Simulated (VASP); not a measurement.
# Al8C in VASP: further runs, part 2 of 2

VASP 6.6.1. Earlier steps stand in the parts before.

### Step 4. Single point, PBE

File INCAR:

```
SYSTEM = Al8C
PREC = Accurate ; ENCUT = 520
EDIFF = 1E-6 ; ISMEAR = 0
SIGMA = 0.1 ; LREAL = .False.
LASPH = .True. ; NELM = 120
ALGO = Normal ; ISIF = 2
LWAVE = .False. ; LCHARG = .True.
LDIPOL = .True. ; IDIPOL = 3
DIPOL = 0.5 0.5 0.402 ; GGA = PE
LELF = .True. ; LVHAR = .True.
LVACPOTAV = .True. ; NBANDS = 24
GGA_COMPAT = .False. ; NELMDL = -8
```

File KPOINTS:

```
Automatic mesh
0
Gamma
  9 9 1
  0 0 0
```

File POSCAR:

```
Al8C
1.0
    2.8543223330      0.0000000000      0.0000000000
   -1.4271611665      2.4719156510      0.0000000000
    0.0000000000      0.0000000000     33.4760593533
Al C
8 1
Direct
    0.3333333333      0.6666666667      0.1194883770
    0.0000000000      0.0000000000      0.1895622803
    0.6666666667      0.3333333333      0.2596361837
    0.0000000000      0.0000000000      0.3297100869
    0.3333333333      0.6666666667      0.3992195594
    0.0000000000      0.0000000000      0.4696536480
    0.6666666667      0.3333333333      0.5400996810
    0.0000000000      0.0000000000      0.6116627748
    0.3333333333     -0.3333333333      0.7021752204
```

Potentials or basis: VASP PAW PBE potentials, release 64 (Al, C).

Launch:

```sh
$ cat potpaw_PBE.64/Al/POTCAR potpaw_PBE.64/C/POTCAR > POTCAR
$ mpirun -np 1 vasp_std > vasp.out
```

OUTCAR:

```text
SYSTEM = Al8C
   PREC = Accurate
   ENCUT = 520
   EDIFF = 1E-6
   ISMEAR = 0
   LREAL = .False.
   LASPH = .True.
   NELM = 120
   ISIF = 2
   GGA = PE
   NELMDL = -8

 ion  position               nearest neighbor table
   1  0.333  0.667  0.119-   2 2.87   2 2.87   2 2.87
   2  0.000  0.000  0.190-   1 2.87   1 2.87   1 2.87   3 2.87   3 2.87   3 2.87
   3  0.667  0.333  0.260-   4 2.87   4 2.87   4 2.87   2 2.87   2 2.87   2 2.87
   4  0.000  0.000  0.330-   5 2.85   5 2.85   5 2.85   3 2.87   3 2.87   3 2.87
   5  0.333  0.667  0.399-   4 2.85   4 2.85   4 2.85   6 2.88   6 2.88   6 2.88
   6  0.000  0.000  0.470-   5 2.88   5 2.88   5 2.88   7 2.88   7 2.88   7 2.88
   7  0.667  0.333  0.540-   6 2.88   6 2.88   6 2.88   8 2.91   8 2.91   8 2.91
   8  0.000  0.000  0.612-   7 2.91   7 2.91   7 2.91
   9  0.333  0.667  0.702-

  LATTYP: Found a hexagonal cell.
 ALAT       =     2.8543223330
 C/A-ratio  =    11.7281986573

  Lattice vectors:

 A1 = (   2.8543223330,   0.0000000000,   0.0000000000)
 A2 = (  -1.4271611665,   2.4719156510,   0.0000000000)
[... 191 lines left out ...]
      1      -8.3739      2.00000
      2      -8.0543      2.00000
      3      -7.6332      2.00000
      4      -7.3981      2.00000
      5      -6.8848      2.00000
      6      -6.0982      2.00000
[... 313 lines left out ...]
     23       3.9111      0.00000
     24       3.9502      0.00000

------------------------ aborting loop because EDIFF is reached ----------------------------------------

  FORCE on cell =-STRESS in cart. coord.  units (eV):
  Direction    XX          YY          ZZ          XY          YZ          ZX
  --------------------------------------------------------------------------------------
  -------------------------------------------------------------------------------------
  Total       -4.6194118     -4.6194118     -2.3952250      0.0000000      0.0000000     -0.0000000
  in kB      -31.3347523    -31.3347523    -16.2474758      0.0000000      0.0000000     -0.0000000
  external PRESSURE =     -26.3056602 kB  Pullay stress =       0.0000000 kB

 VOLUME and BASIS-vectors are now :
 -----------------------------------------------------------------------------
  energy-cutoff  :      520.00
  volume of cell :      236.20
      direct lattice vectors                 reciprocal lattice vectors
     2.854322333  0.000000000  0.000000000     0.350345856  0.202272274  0.000000000
    -1.427161166  2.471915651  0.000000000     0.000000000  0.404544548  0.000000000
     0.000000000  0.000000000 33.476059353     0.000000000  0.000000000  0.029872094

 POSITION                                       TOTAL-FORCE (eV/Angst)
 -----------------------------------------------------------------------------------
     -0.00000      1.64794      4.00000         0.000000     -0.000000     -0.047657
      0.00000      0.00000      6.34580         0.000000     -0.000000      0.048371
      1.42716      0.82397      8.69160         0.000000     -0.000000      0.015706
      0.00000      0.00000     11.03739         0.000000     -0.000000     -0.123145
     -0.00000      1.64794     13.36430         0.000000      0.000000      0.210087
      0.00000      0.00000     15.72215        -0.000000     -0.000000     -0.069102
      1.42716      0.82397     18.08041        -0.000000      0.000000     -0.036245
      0.00000      0.00000     20.47606         0.000000     -0.000000      0.789632
     -0.00000      1.64794     23.50606        -0.000000     -0.000000     -0.787646
 -----------------------------------------------------------------------------------
    total drift:                                0.000000     -0.000000      0.000143

  FREE ENERGIE OF THE ION-ELECTRON SYSTEM (eV)
  ---------------------------------------------------
  free  energy   TOTEN  =       -32.0825361802 eV

  energy  without entropy=      -32.0519252804  energy(sigma->0) =      -32.06723073

 vacuum level on the upper side and lower side of the slab         8.721         6.725
```

OSZICAR:

```text
N       E                     dE             d eps       ncg     rms          rms(c)
DAV:   1     0.605316876631E+02    0.60532E+02   -0.96284E+03   576   0.892E+02
DAV:   2    -0.278683785434E+02   -0.88400E+02   -0.81923E+02   784   0.137E+02
DAV:   3    -0.329277706729E+02   -0.50594E+01   -0.48905E+01   848   0.301E+01
[... 34 lines left out ...]
DAV:  38    -0.320825274430E+02   -0.12985E-04   -0.39027E-06   536   0.484E-03    0.569E-03
DAV:  39    -0.320825315942E+02   -0.41512E-05   -0.17560E-06   616   0.387E-03    0.473E-03
DAV:  40    -0.320825347015E+02   -0.31073E-05   -0.81205E-07   440   0.272E-03    0.196E-03
DAV:  41    -0.320825357563E+02   -0.10548E-05   -0.30690E-07   432   0.187E-03    0.651E-04
DAV:  42    -0.320825361802E+02   -0.42396E-06   -0.60613E-08   392   0.104E-03
   1 F= -.32082536E+02 E0= -.32067231E+02  d E =-.306109E-01
```

stdout:

```text
POSCAR found type information on POSCAR AlC
 POSCAR found :  2 types and       9 ions
 scaLAPACK will be used
 LDA part: xc-table for (Slater+PW92), standard interpolation
 POSCAR, INCAR and KPOINTS ok, starting setup
 FFT: planning ... GRIDC
 FFT: planning ... GRID_SOFT
 FFT: planning ... GRID
 WAVECAR not read
 entering main loop
 -----------------------------------------------------------------------------
|                                                                             |
|           W    W    AA    RRRRR   N    N  II  N    N   GGGG   !!!           |
|           W    W   A  A   R    R  NN   N  II  NN   N  G    G  !!!           |
|           W    W  A    A  R    R  N N  N  II  N N  N  G       !!!           |
|           W WW W  AAAAAA  RRRRR   N  N N  II  N  N N  G  GGG   !            |
|           WW  WW  A    A  R   R   N   NN  II  N   NN  G    G                |
|           W    W  A    A  R    R  N    N  II  N    N   GGGG   !!!           |
|                                                                             |
|     Did not find any points to average over, which means that no vacuum     |
|     field-free region was found. Please increase the size of  your cell     |
|     in the dimension of the dipole correction to obtain accurate            |
|     workfunction values.                                                    |
|                                                                             |
 -----------------------------------------------------------------------------
```

Run time: 5.5 min. Hardware: 1 thread of Intel Xeon 8481C, shared host; peak memory 0.36 GiB.

Results:

```
Free energy            : -32.0825 eV
Largest force          : 0.790 eV/Å
Band gap on the k mesh : zero (bands 14 and 15 overlap by 2.58 eV)
```

Forces in eV/Å, atoms in the order of the input:
```
Al   0.000  0.000 -0.048
Al   0.000  0.000  0.048
Al   0.000  0.000  0.016
Al   0.000  0.000 -0.123
Al   0.000  0.000  0.210
Al   0.000  0.000 -0.069
Al   0.000  0.000 -0.036
Al   0.000  0.000  0.790
C    0.000  0.000 -0.788
```

### Step 5. Single point, PBE

File INCAR:

```
SYSTEM = Al8C
PREC = Accurate
ENCUT = 520
EDIFF = 1E-6
ISMEAR = 0
SIGMA = 0.1
LREAL = .False.
LASPH = .True.
NELM = 120
ALGO = Normal
ISIF = 2
LWAVE = .False.
LCHARG = .True.
LDIPOL = .True.
IDIPOL = 3
DIPOL = 0.5 0.5 0.396
GGA = PE
LELF = .True.
LVHAR = .True.
LVACPOTAV = .True.
NBANDS = 24
GGA_COMPAT = .False.
NELMDL = -8
```

File KPOINTS:

```
regular mesh
0
Gamma
  9 9 1
  0 0 0
```

Changes to POSCAR since step 4:

```diff
@@ -16,2 +16,2 @@
     0.0000000000      0.0000000000      0.6116627748
-    0.3333333333     -0.3333333333      0.7021752204
+    0.6666666667     -0.6666666667      0.6418335900
```

Launch:

```sh
$ cat potpaw_PBE.64/Al/POTCAR potpaw_PBE.64/C/POTCAR > POTCAR
$ mpirun -np 1 vasp_std > vasp.out
```

It took 4.9 min on 1 thread of Intel Xeon (Emerald Rapids), shared host; peak memory 0.38 GiB.

The run converged. Its results:

```
Free energy            : -34.9042 eV
Largest force          : 0.206 eV/Å
Band gap on the k mesh : zero (bands 14 and 15 overlap by 2.96 eV)
```

Forces in eV/Å, atoms in the order of the input:
```
Al   0.000  0.000 -0.109
Al   0.000  0.000  0.021
Al   0.000  0.000 -0.013
Al   0.000  0.000 -0.080
Al   0.000  0.000  0.206
Al   0.000  0.000 -0.147
Al   0.000  0.000 -0.001
Al   0.000  0.000 -0.027
C    0.000  0.000  0.150
```

Levels at points of the mesh, in eV from the Fermi level:
```csv
k point,band 9,band 10,band 11,band 12,band 13,band 14,band 15,band 16
"(0.00, 0.00, 0.00)",-4.63,-3.25,-1.82,-0.30,1.39,1.67,1.67,3.02
```

### Step 6. The runs side by side

| cell | gap on the mesh (eV) | largest force (eV/Å) |
| --- | --- | --- |
| as given, atomic positions A | none | 0.28 |
| as given, atomic positions B | none | 0.54 |
| as given, atomic positions C | none | 0.79 |
| as given, atomic positions D | none | 0.21 |

Alike in all rows: task single point; level PBE; potentials or basis VASP PAW PBE potentials, release 64 (Al, C); no spin polarisation; k mesh 9 × 9 × 1; cutoff (eV) 520; smearing gaussian 0.1 eV.

Total energies depend on the potentials used, so only differences within one code and one set of settings carry meaning.
